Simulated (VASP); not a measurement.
# SrFeO3 (Pm-3m) in VASP: a series of runs

The runs below take SrFeO3 through single point, relaxation of cell and atoms, with PBEsol+D3(BJ), LDA, BLYP+D3(BJ).

All numbers are computed with VASP 6.6.1; they aren't measurements. Logs are shortened: lines on timing, memory, paths and dates and some standing lists are left out, and cuts for length are marked.

### 1 The cell of the first run

It takes space group Pm-3m (No. 221, cubic). The conventional cell has a = 3.755 Å, b = 3.755 Å, c = 3.755 Å, α = 90.00°, β = 90.00°, γ = 90.00°. Sr (site symmetry m-3m) has 12 O at 2.66 Å and 8 Fe at 3.25 Å within 3.5 Å. Within 2.5 Å of Fe (site symmetry m-3m) lie 6 O at 1.88 Å. Within 2.5 Å of O (site symmetry 4/mmm) lie 2 Fe at 1.88 Å.

### 2 Single point, PBEsol+D3(BJ), collinear spin, ferromagnetic start

INCAR reads:

```
SYSTEM = SrFeO3
ALGO = Normal ; EDIFF = 1E-6
ENCUT = 700 ; GGA = PS
GGA_COMPAT = .FALSE. ; ISIF = 2
ISMEAR = -1 ; ISPIN = 2
IVDW = 12 ; LASPH = .TRUE.
LCHARG = .TRUE. ; LELF = .TRUE.
LMAXMIX = 4 ; LORBIT = 11
LREAL = .FALSE. ; LVHAR = .TRUE.
LWAVE = .FALSE. ; MAGMOM = 0 4.5 0 0 0
NBANDS = 34 ; NELM = 200
PREC = Accurate ; SIGMA = 0.05
```

KPOINTS reads:

```
k-points
0
G
  7 7 7
  0 0 0
```

POSCAR reads:

```
SrFeO3
1.0
    3.7551629695      0.0000000000      0.0000000000
    0.0000000000      3.7551629695      0.0000000000
    0.0000000000      0.0000000000      3.7551629695
Sr Fe O
1 1 3
Direct
    0.0000000000      0.0000000000      0.0000000000
    0.5000000000      0.5000000000      0.5000000000
    0.0000000000      0.5000000000      0.5000000000
    0.5000000000      0.0000000000      0.5000000000
    0.5000000000      0.5000000000      0.0000000000
```

Potentials or basis: VASP PAW PBE potentials, release 64 (Sr_sv, Fe_sv, O).

Run with:

```bash
> cat potpaw_PBE.64/Sr_sv/POTCAR potpaw_PBE.64/Fe_sv/POTCAR potpaw_PBE.64/O/POTCAR > POTCAR
> mpirun -np 1 vasp_std > vasp.out
```

OUTCAR:

```text
SYSTEM = SrFeO3
   EDIFF = 1E-6
   ENCUT = 700
   GGA = PS
   ISIF = 2
   ISMEAR = -1
   ISPIN = 2
   IVDW = 12
   LASPH = .TRUE.
   LORBIT = 11
   LREAL = .FALSE.
   NELM = 200
   PREC = Accurate
 IVDW          = 12

 ion  position               nearest neighbor table
   1  0.000  0.000  0.000-   3 2.66   4 2.66   5 2.66   3 2.66   4 2.66   3 2.66   5 2.66   3 2.66
                             4 2.66   5 2.66   4 2.66   5 2.66   2 3.25   2 3.25   2 3.25   2 3.25
   2  0.500  0.500  0.500-   3 1.88   4 1.88   5 1.88   5 1.88   4 1.88   3 1.88   1 3.25   1 3.25
                             1 3.25   1 3.25   1 3.25   1 3.25   1 3.25   1 3.25
   3  0.000  0.500  0.500-   2 1.88   2 1.88   1 2.66   1 2.66   1 2.66   1 2.66
   4  0.500  0.000  0.500-   2 1.88   2 1.88   1 2.66   1 2.66   1 2.66   1 2.66
   5  0.500  0.500  0.000-   2 1.88   2 1.88   1 2.66   1 2.66   1 2.66   1 2.66

  LATTYP: Found a simple cubic cell.
 ALAT       =     3.7551629695

  Lattice vectors:

 A1 = (   3.7551629695,   0.0000000000,   0.0000000000)
 A2 = (   0.0000000000,   3.7551629695,   0.0000000000)
 A3 = (   0.0000000000,   0.0000000000,   3.7551629695)

Analysis of symmetry for initial positions (statically):
=====================================================================
 Subroutine PRICEL returns:
 Original cell was already a primitive cell.

 Routine SETGRP: Setting up the symmetry group for a
 simple cubic supercell.

 Subroutine GETGRP returns: Found 48 space group operations
 (whereof 48 operations were pure point group operations)
 out of a pool of 48 trial point group operations.

The static configuration has the point symmetry O_h .

Analysis of symmetry for dynamics (positions and initial velocities):
=====================================================================
 Subroutine PRICEL returns:
 Original cell was already a primitive cell.

 Routine SETGRP: Setting up the symmetry group for a
 simple cubic supercell.

 Subroutine GETGRP returns: Found 48 space group operations
 (whereof 48 operations were pure point group operations)
 out of a pool of 48 trial point group operations.

The dynamic configuration has the point symmetry O_h .

Analysis of structural, dynamic, and magnetic symmetry:
=====================================================================
 Subroutine PRICEL returns:
 Original cell was already a primitive cell.

 Routine SETGRP: Setting up the symmetry group for a
 simple cubic supercell.

 Subroutine GETGRP returns: Found 48 space group operations
 (whereof 48 operations were pure point group operations)
 out of a pool of 48 trial point group operations.

The overall configuration has the point symmetry O_h .

 Subroutine INISYM returns: Found 48 space group operations
 (whereof 48 operations are pure point group operations),
 and found     1 'primitive' translations

----------------------------------------------------------------------------------------

                                     Primitive cell

  volume of cell :      52.9525

  direct lattice vectors                    reciprocal lattice vectors
     3.755162970  0.000000000  0.000000000     0.266300027  0.000000000  0.000000000
     0.000000000  3.755162970  0.000000000     0.000000000  0.266300027  0.000000000
     0.000000000  0.000000000  3.755162970     0.000000000  0.000000000  0.266300027

  length of vectors
     3.755162970  3.755162970  3.755162970     0.266300027  0.266300027  0.266300027

  position of ions in fractional coordinates (direct lattice)
     0.000000000  0.000000000  0.000000000
     0.500000000  0.500000000  0.500000000
     0.000000000  0.500000000  0.500000000
     0.500000000  0.000000000  0.500000000
     0.500000000  0.500000000  0.000000000

  ion indices of the primitive-cell ions
   primitive index   ion index
                 1           1
                 2           2
                 3           3
                 4           4
                 5           5

----------------------------------------------------------------------------------------

 KPOINTS: k-points

Automatic generation of k-mesh.
 Grid dimensions read from file:
 generate k-points for:    7    7    7

 Generating k-lattice:

  Cartesian coordinates                     Fractional coordinates (reciprocal lattice)
     0.038042861  0.000000000  0.000000000     0.142857143  0.000000000  0.000000000
     0.000000000  0.038042861  0.000000000     0.000000000  0.142857143  0.000000000
     0.000000000  0.000000000  0.038042861     0.000000000  0.000000000  0.142857143

  Length of vectors
     0.038042861  0.038042861  0.038042861

  Shift w.r.t. Gamma in fractional coordinates (k-lattice)
     0.000000000  0.000000000  0.000000000

 Subroutine IBZKPT returns following result:
 ===========================================

 Found     20 irreducible k-points:

 Following reciprocal coordinates:
            Coordinates               Weight
  0.000000  0.000000  0.000000      1.000000
  0.142857  0.000000  0.000000      6.000000
  0.285714  0.000000  0.000000      6.000000
  0.428571  0.000000  0.000000      6.000000
  0.142857  0.142857  0.000000     12.000000
  0.285714  0.142857  0.000000     24.000000
[... 12 lines left out ...]
  0.428571  0.428571  0.285714     24.000000
  0.428571  0.428571  0.428571      8.000000
   k-points           NKPTS =     20   k-points in BZ     NKDIM =     20   number of bands    NBANDS=     34
   number of dos      NEDOS =    301   number of ions     NIONS =      5
   total plane-waves  NPLWV =  32768
   dimension x,y,z NGX =    32 NGY =   32 NGZ =   32
   dimension x,y,z NGXF=    64 NGYF=   64 NGZF=   64
   ions per type =               1   1   3
   NGX,Y,Z   is equivalent  to a cutoff of  14.17, 14.17, 14.17 a.u.
   NGXF,Y,Z  is equivalent  to a cutoff of  28.33, 28.33, 28.33 a.u.
 SYSTEM =  SrFeO3
   PREC   = accura    normal or accurate (medium, high low for compatibility)
   ISTART =      0    job   : 0-new  1-cont  2-samecut
   ICHARG =      2    charge: 1-file 2-atom 10-const
   ISPIN  =      2    spin polarized calculation?
   LNONCOLLINEAR =      F non collinear calculations
   LSORBIT =      F    spin-orbit coupling
   LASPH  =      T    aspherical Exc in radial PAW
   ENCUT  =  700.0 eV  51.45 Ry    7.17 a.u.   8.10  8.10  8.10*2*pi/ulx,y,z
   NELM   =    200;   NELMIN=  2; NELMDL= -5     # of ELM steps
   EDIFF  = 0.1E-05   stopping-criterion for ELM
   LREAL  =      F    real-space projection
   EDIFFG = 0.1E-04   stopping-criterion for IOM
   NSW    =      0    number of steps for IOM
   IBRION =     -1    ionic relax: 0-MD 1-quasi-New 2-CG
   NFREE  =      0    steps in history (QN), initial steepest desc. (CG)
   ISIF   =      2    stress and relaxation
   ISYM   =      2    0-nonsym 1-usesym 2-fastsym
   POTIM  = 0.5000    time-step for ionic-motion
   TEBEG  =    0.0;   TEEND  =   0.0 temperature during run
   PSTRESS=    0.0 pullay stress
   NELECT =      44.0000    total number of electrons
   NUPDOWN=      -1.0000    fix difference up-down
   EMIN   =  10.00;   EMAX   =-10.00  energy-range for DOS
   EFERMI =   0.00;   METHOD = LEGACY
   ISMEAR =    -1;   SIGMA  =   0.05  broadening in eV -4-tet -1-fermi 0-gaus
   EFERMI_NEDOS =   21; number of points for ismear=-14 and -15
   IALGO  =     38    algorithm
   IMIX   =      4    mixing-type and parameters
     AMIX     =   0.40;   BMIX     =  1.00
     AMIX_MAG =   1.60;   BMIX_MAG =  1.00
  volume/ion in A,a.u.               =      10.59        71.47
  Fermi-wavevector in a.u.,A,eV,Ry     =   1.539089  2.908456 32.229392  2.368793
  Thomas-Fermi vector in A             =   2.645366
   LORBIT       =     11    0 simple, 1 ext, 2 COOP (PROOUT), +10 PAW based schemes
   GGA     = PS    functional components
   LHFCALC =     F    Hartree Fock is set to
   AEXX    =    0.0000 exact exchange contribution
   IVDW    =    12    specifies the selected vdW correction
   LEPSILON=     F    determine dielectric tensor
   LRPA    =     F    only Hartree local field effects (RPA)
 spin polarized calculation
  energy-cutoff  :      700.00
  volume of cell :       52.95
 maximum number of plane-waves:      2251
   NGX = 17   NGY = 17   NGZ = 17

 number of electron      44.0000051 magnetization       3.1831287

 Free energy of the ion-electron system (eV)
  ---------------------------------------------------
  ext. energy  EPLUGINS =         0.00000000
  ---------------------------------------------------
  free energy    TOTEN  =       -36.98312579 eV

  energy without entropy =      -36.97081969  energy(sigma->0) =      -36.97697274

 E-fermi :   5.5615     XC(G=0): -12.1978

 val. band max:        5.5369716024   @ k =   0.1429   0.1429   0.0000
 cond. band min:       5.5772061959   @ k =   0.2857   0.1429   0.1429
 fundamental gap:      0.0402345935
 Fermi energy:         5.5614926512

 spin component 1

 k-point     1 :       0.0000    0.0000    0.0000
  band No.  band energies     occupation
      1     -84.1439      1.00000
      2     -50.2698      1.00000
      3     -50.2698      1.00000
      4     -50.2698      1.00000
      5     -27.2263      1.00000
      6     -13.5921      1.00000
[... 26 lines left out ...]
     33      22.9035      0.00000
     34      22.9035      0.00000

 k-point     2 :       0.1429    0.0000    0.0000
  band No.  band energies     occupation
      1     -84.1439      1.00000
      2     -50.2704      1.00000
      3     -50.2698      1.00000
      4     -50.2698      1.00000
      5     -27.2177      1.00000
      6     -13.5874      1.00000
[... 26 lines left out ...]
     33      22.6371      0.00000
     34      22.8330      0.00000
[... 627 lines left out ...]
     33      19.8599      0.00000
     34      20.6474      0.00000

 k-point    20 :       0.4286    0.4286    0.4286
  band No.  band energies     occupation
      1     -84.1438      1.00000
      2     -50.2726      1.00000
      3     -50.2726      1.00000
      4     -50.2725      1.00000
      5     -27.1148      1.00000
      6     -12.2863      1.00000
[... 26 lines left out ...]
     33      20.5319      0.00000
     34      20.5320      0.00000
 Fermi energy:         5.5614926512

 spin component 2

 k-point     1 :       0.0000    0.0000    0.0000
  band No.  band energies     occupation
      1     -81.0464      1.00000
      2     -47.2597      1.00000
      3     -47.2597      1.00000
      4     -47.2597      1.00000
      5     -27.2137      1.00000
      6     -13.3234      1.00000
[... 26 lines left out ...]
     33      23.1718      0.00000
     34      23.1718      0.00000

 k-point     2 :       0.1429    0.0000    0.0000
  band No.  band energies     occupation
      1     -81.0464      1.00000
      2     -47.2606      1.00000
      3     -47.2596      1.00000
      4     -47.2596      1.00000
      5     -27.2053      1.00000
      6     -13.3232      1.00000
[... 26 lines left out ...]
     33      22.9120      0.00000
     34      23.1027      0.00000
[... 627 lines left out ...]
     33      20.0897      0.00000
     34      20.9321      0.00000

 k-point    20 :       0.4286    0.4286    0.4286
  band No.  band energies     occupation
      1     -81.0463      1.00000
      2     -47.2635      1.00000
      3     -47.2634      1.00000
      4     -47.2634      1.00000
      5     -27.1040      1.00000
      6     -12.0174      1.00000
[... 26 lines left out ...]
     33      20.7671      0.00000
     34      20.7671      0.00000

------------------------ aborting loop because EDIFF is reached ----------------------------------------

 Edisp (eV)   -1.04233

 E8    (eV) :    -0.6884

  FORCE on cell =-STRESS in cart. coord.  units (eV):
  Direction    XX          YY          ZZ          XY          YZ          ZX
  --------------------------------------------------------------------------------------
  -------------------------------------------------------------------------------------
  Total       0.00361     0.00361     0.00361    -0.00000    -0.00000     0.00000
  in kB       0.10910     0.10910     0.10910    -0.00000    -0.00000     0.00000
  external pressure =        0.11 kB  Pullay stress =        0.00 kB

 VOLUME and BASIS-vectors are now :
 -----------------------------------------------------------------------------
  energy-cutoff  :      700.00
  volume of cell :       52.95
      direct lattice vectors                 reciprocal lattice vectors
     3.755162970  0.000000000  0.000000000     0.266300027  0.000000000  0.000000000
     0.000000000  3.755162970  0.000000000     0.000000000  0.266300027  0.000000000
     0.000000000  0.000000000  3.755162970     0.000000000  0.000000000  0.266300027

 POSITION                                       TOTAL-FORCE (eV/Angst)
 -----------------------------------------------------------------------------------
      0.00000      0.00000      0.00000         0.000000      0.000000      0.000000
      1.87758      1.87758      1.87758         0.000000      0.000000      0.000000
      0.00000      1.87758      1.87758         0.000000      0.000000      0.000000
      1.87758      0.00000      1.87758         0.000000      0.000000      0.000000
      1.87758      1.87758      0.00000         0.000000      0.000000      0.000000
 -----------------------------------------------------------------------------------
    total drift:                                0.000000     -0.000000     -0.000000

  FREE ENERGIE OF THE ION-ELECTRON SYSTEM (eV)
  ---------------------------------------------------
  free  energy   TOTEN  =       -38.0254538639 eV

  energy  without entropy=      -38.0131477618  energy(sigma->0) =      -38.01930081

 total charge

# of ion       s       p       d       tot
------------------------------------------
    1        2.002   5.781   0.249   8.032
    2        2.166   6.074   5.323  13.563
    3        1.558   3.447   0.000   5.005
    4        1.558   3.447   0.000   5.005
    5        1.558   3.447   0.000   5.005
--------------------------------------------------
tot          8.842  22.195   5.572  36.609

 magnetization (x)

# of ion       s       p       d       tot
------------------------------------------
    1        0.002   0.006   0.007   0.015
    2        0.009   0.007   2.525   2.541
    3        0.009   0.131   0.000   0.140
    4        0.009   0.131   0.000   0.140
    5        0.009   0.131   0.000   0.140
--------------------------------------------------
tot          0.039   0.406   2.532   2.977
```

It took 58 s on 1 thread of Intel Xeon Platinum 8488C (Sapphire Rapids), shared host; peak memory 0.27 GiB.

What came out:

| Item | Value |
| --- | --- |
| Free energy | -38.0255 eV |
| Pressure | 0.0 GPa |
| Net moment | 3.18 μB per cell |
| Site moments | Sr +0.01; Fe +2.54; O +0.14 μB |
| Valence electrons inside the program's atomic spheres | Sr 8.03; Fe 13.56; O 5.00 |
| Dispersion energy per atom | -0.208 eV |

Levels at points of the mesh, in eV from the Fermi level:
Spin up:
```
           k point  band 20  band 21  band 22  band 23  band 24  band 25  band 26  band 27  band 28  band 29
(0.00, 0.00, 0.00)    -2.20    -1.89    -1.89    -1.33    -1.33    -1.33     4.91     4.91     6.52     7.83
```
Spin down:
```
           k point  band 17  band 18  band 19  band 20  band 21  band 22  band 23  band 24
(0.00, 0.00, 0.00)    -1.83    -1.07    -1.07    -1.07    -0.84    -0.84    -0.84     0.52
```

Caveat: the PAW data sets were made with another functional, which shifts forces and pressure a little; a cell with one magnetic atom can't hold antiferromagnetic order, which such compounds often take; semilocal functionals often make such compounds metallic where correlation or magnetic order opens a gap, which also shifts bond lengths.

[end of part 1 of 3]
